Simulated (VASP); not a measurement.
# A VASP study of PbS (Galena) (r2SCAN + rVV10): structure first, properties next, part 2 of 6

How well does r2SCAN + rVV10 reproduce what experiment finds for PbS (Galena)? The cell is relaxed first, and properties follow on it. The start is a cell from a database of measured crystal structures.

VASP 6.6.1; r2SCAN with rVV10; plane waves and PAW (Pb_d, S).

So far, gap on the k-mesh (eV): step 2 (full relaxation (r2SCAN + rVV10)) 1.12.

The database entry behind the starting cell differs from later determinations by our own check (about 0.1 % short), so it need not match the best structure at ambient conditions.

## (3) Single point with fields (r2SCAN + rVV10)

The relaxed cell gets a fresh self-consistent run, on a basis set for its own volume, to fix the density and to check the remaining stress.

File INCAR:

```
SYSTEM = PbS
PREC = Accurate
ENCUT = 400
EDIFF = 1E-06
NELM = 100
ISMEAR = 0
SIGMA = 0.05
LREAL = .FALSE.
ALGO = Normal
METAGGA = R2SCAN
LUSE_VDW = .TRUE.
IVDW_NL = 2
BPARAM = 11.95
CPARAM = 0.0093
LASPH = .TRUE.
NBANDS = 16
LORBIT = 11
LWAVE = .FALSE.
LCHARG = .TRUE.
ISIF = 2
LELF = .TRUE.
LVHAR = .TRUE.
```

File POSCAR:

```
PbS
1.0
    0.0000000000      2.9719369847      2.9719369847
    2.9719369847      0.0000000000      2.9719369847
    2.9719369847      2.9719369847      0.0000000000
Pb S
1 1
Direct
    0.0000000000      0.0000000000      0.0000000000
    0.5000000000      0.5000000000      0.5000000000
```

File KPOINTS:

```
Automatic mesh
0
Gamma
7 7 7
0 0 0
```

The projector-augmented-wave data sets are Pb_d and S (PBE family, release 64).

The run is started by

```bash
> mpirun -np 2 vasp_std
```

The program printed:

```text
[banner, memory and clock lines left out]
running    2 mpi-ranks, on    1 nodes
 distrk:  each k-point on    2 cores,    1 groups
 distr:  one band on    1 cores,    2 groups

 POSCAR found type information on POSCAR PbS
 POSCAR found :  2 types and       2 ions
 [... a notice as in an earlier step ...]

 [... a notice as in an earlier step ...]

 LDA part: xc-table for (None), standard interpolation
 POSCAR, INCAR and KPOINTS ok, starting setup
 FFT: planning ... GRIDC
 FFT: planning ... GRID_SOFT
 FFT: planning ... GRID
 WAVECAR not read
 entering main loop
       N       E                     dE             d eps       ncg     rms          rms(c)
Total rVV10 correction in eV:      0.4760267    21.8498792
DAV:   1     0.869691051550E+02    0.86969E+02   -0.86788E+03   648   0.110E+03
DAV:   2    -0.591777137821E+02   -0.14615E+03   -0.14103E+03   688   0.308E+02
DAV:   3    -0.699622660940E+02   -0.10785E+02   -0.10747E+02   880   0.894E+01
DAV:   4    -0.701809794278E+02   -0.21871E+00   -0.21867E+00   752   0.150E+01
DAV:   5    -0.701904537234E+02   -0.94743E-02   -0.94741E-02  1024   0.274E+00    0.464E+00
Total rVV10 correction in eV:      0.4866507    21.8498784
DAV:   6    -0.651007742071E+02    0.50897E+01   -0.22628E+00   776   0.266E+01    0.372E+00
Total rVV10 correction in eV:      0.4950450    21.8498783
DAV:   7    -0.650920993663E+02    0.86748E-02   -0.28221E-01   808   0.448E+00    0.236E+00
Total rVV10 correction in eV:      0.4983692    21.8498784
DAV:   8    -0.651040786136E+02   -0.11979E-01   -0.17788E-02   840   0.185E+00    0.865E-01
Total rVV10 correction in eV:      0.5018184    21.8498784
DAV:   9    -0.651072335594E+02   -0.31549E-02   -0.60283E-03   736   0.876E-01    0.217E-01
Total rVV10 correction in eV:      0.5013818    21.8498784
DAV:  10    -0.651072111827E+02    0.22377E-04   -0.82961E-04   880   0.485E-01    0.855E-02
Total rVV10 correction in eV:      0.5018944    21.8498784
DAV:  11    -0.651073464837E+02   -0.13530E-03   -0.23875E-04   792   0.121E-01    0.451E-02
Total rVV10 correction in eV:      0.5020756    21.8498784
DAV:  12    -0.651073218207E+02    0.24663E-04   -0.11202E-04   816   0.171E-01    0.184E-02
Total rVV10 correction in eV:      0.5021011    21.8498784
DAV:  13    -0.651073234023E+02   -0.15816E-05   -0.47362E-06   872   0.177E-02    0.486E-03
Total rVV10 correction in eV:      0.5020735    21.8498784
DAV:  14    -0.651073223117E+02    0.10906E-05   -0.29374E-06   656   0.262E-02    0.122E-03
Total rVV10 correction in eV:      0.5020733    21.8498784
DAV:  15    -0.651073222943E+02    0.17355E-07   -0.75233E-08   488   0.300E-03
Total rVV10 correction in eV:      0.5020744    21.8498784
Total rVV10 correction in eV:      0.5020742    21.8498784
   1 F= -.65107322E+02 E0= -.65107322E+02  d E =-.329981E-15
```

The job ended after 64 s (2 MPI ranks of AMD EPYC 7R43, shared host; peak memory 0.33 GiB; 2 min of CPU time).

OUTCAR, selected parts (step 3):

```text
  LATTYP: Found a face centered cubic cell.
 ALAT       =     5.9438739694

The static configuration has the point symmetry O_h .

 Found     20 irreducible k-points:

   ENCUT  =  400.0 eV  29.40 Ry    5.42 a.u.   6.85  6.85  6.85*2*pi/ulx,y,z

   NELECT =      20.0000    total number of electrons

 E-fermi :   5.6478

 k-point     1 :       0.0000    0.0000    0.0000
  band No.  band energies     occupation
    ...
      6      -8.5611      2.00000
      7      -0.5061      2.00000
      8       3.3010      2.00000
      9       3.3010      2.00000
     10       3.3010      2.00000
     11      11.1364      0.00000
     12      11.1364      0.00000
     13      11.1364      0.00000
     14      12.7149      0.00000
     15      12.7149      0.00000
    ...

 k-point     2 :       0.1429    0.0000    0.0000
  band No.  band energies     occupation
    ...
      6      -8.3860      2.00000
      7      -1.1335      2.00000
      8       3.3574      2.00000
      9       3.3574      2.00000
     10       3.7824      2.00000
     11       9.6239      0.00000
     12      10.1464      0.00000
     13      10.1464      0.00000
     14      12.6180      0.00000
     15      13.1955      0.00000
    ...

  Total        0.0027959      0.0027959      0.0027959     -0.0000000      0.0000000      0.0000000
  in kB        0.0853262      0.0853262      0.0853262     -0.0000000      0.0000000      0.0000000
  external PRESSURE =       0.0853262 kB  Pullay stress =       0.0000000 kB

  energy-cutoff  :      400.00
  volume of cell :       52.50
      direct lattice vectors                 reciprocal lattice vectors
     0.000000000  2.971936985  2.971936985    -0.168240445  0.168240445  0.168240445
     2.971936985  0.000000000  2.971936985     0.168240445 -0.168240445  0.168240445
     2.971936985  2.971936985  0.000000000     0.168240445  0.168240445 -0.168240445

 POSITION                                       TOTAL-FORCE (eV/Angst)
 -----------------------------------------------------------------------------------
      0.00000      0.00000      0.00000         0.000000     -0.000000     -0.000000
      2.97194      2.97194      2.97194        -0.000000      0.000000      0.000000
 -----------------------------------------------------------------------------------
    total drift:                                0.000000      0.000000      0.000000

  FREE ENERGIE OF THE ION-ELECTRON SYSTEM (eV)
  ---------------------------------------------------
  free  energy   TOTEN  =       -65.1073222943 eV

  energy  without entropy=      -65.1073222943  energy(sigma->0) =      -65.10732229

[... 6 parts as in an earlier step ...]

[... 5 further parts left out ...]
```

This step gave:

* SCF cycles: 15
* free energy (TOTEN): -65.1073 eV
* pressure: 0.008533 GPa

Valence electrons inside each PAW sphere by angular momentum. Sphere charges, by row:

| atom | s (e) | p (e) | d (e) | tot (e) |
| --- | --- | --- | --- | --- |
| Pb1 | 1.484 | 0.486 | 9.839 | 11.81 |
| S2 | 1.337 | 2.36 | 0 | 3.696 |

Valence density in the ac plane of the conventional cell at fractional y = 0.000, with atoms of Pb and S within 0.2 Å of it. It is the smooth field of the valence electrons, not physical close to the nuclei.

Ten even steps from '0' (0.1 e/Å³) to '9' (7.4 e/Å³), each cell a mean:
```
8510001101000037
3200000111000013
0000000000000000
0000000000000000
0000000000000000
0000000111000000
1100002553100011
0100003895100010
0100003785100011
1100001332000001
0000000000000000
0000000000000000
0000000000000000
1100000000000001
5310001111000025
9510001001000038
```
Columns run along a (5.9 Å), rows up along c (5.9 Å), edges of the conventional cell, whose origin can differ from the input's. Atoms in or near the plane, at fractional coordinates: Pb at (0.00, 0.00), Pb at (0.50, 0.50), S at (0.50, 0.00), S at (0.00, 0.50).

Electrostatic potential energy in the ac plane of the conventional cell at fractional y = 0.000, with atoms of Pb and S within 0.2 Å of it. With pseudopotentials it is smooth inside the atoms' cores, unlike the true potential.

Ten even steps from '0' (-90 eV) to '9' (3 eV), each cell a mean:
```
0269995103899830
3589998557999963
7899999999999998
9999999999999999
9999999999999999
7899998657899998
2589985213799973
0279973001599950
0389983002699951
5799996335899985
9999999878999999
9999999999999999
9999999999999999
5789999878999986
1379997325899852
0159995002799730
```
Columns run along a (5.9 Å; values clipped at the 3rd and 97th percentile), rows up along c (5.9 Å), edges of the conventional cell, whose origin can differ from the input's. Atoms in or near the plane, at fractional coordinates: Pb at (0.00, 0.00), Pb at (0.50, 0.50), S at (0.50, 0.00), S at (0.00, 0.50).

ELF in the ac plane of the conventional cell at fractional y = 0.000, with atoms of Pb and S within 0.2 Å of it. It is the smooth field of the valence electrons, not physical close to the nuclei.

Ten even steps from '0' (0.06) to '9' (0.84), each cell a mean:
```
1252499769962441
3442379999951354
4420157998620134
2210013443200012
6641002232100256
9984124554312699
8996244223423899
4896243142534996
6996244112524997
9995135434423799
9862013444201579
4320001222100134
3210025666410022
5431269999841245
2342389989962442
4253499648962431
```
Columns run along a (5.9 Å), rows up along c (5.9 Å), edges of the conventional cell, whose origin can differ from the input's. Atoms in or near the plane, at fractional coordinates: Pb at (0.00, 0.00), Pb at (0.50, 0.50), S at (0.50, 0.00), S at (0.00, 0.50).

In this run the pressure is 0.01 GPa, small enough to go on.

(Continued in part 3 of 6.)

[Lines on the potential files, build, host, timing and source positions are cut from VASP's logs without a mark.]

[Logs are printed without paths, hosts, clocks, repeated set-up lines and the standing remarks that a program may print on its own settings, such as how far it seeks lower states.]

[Hosts, paths, dates, database ids (printed as entryN), source tags and the programs' standing remarks are cut or masked in the printed files.]

[A measured line is paired with the nearest computed mode of its activity, which favours agreement.]

[In band tables of VASP the shares of atoms and orbitals are scaled to a sum of 1 inside the atoms' spheres.]
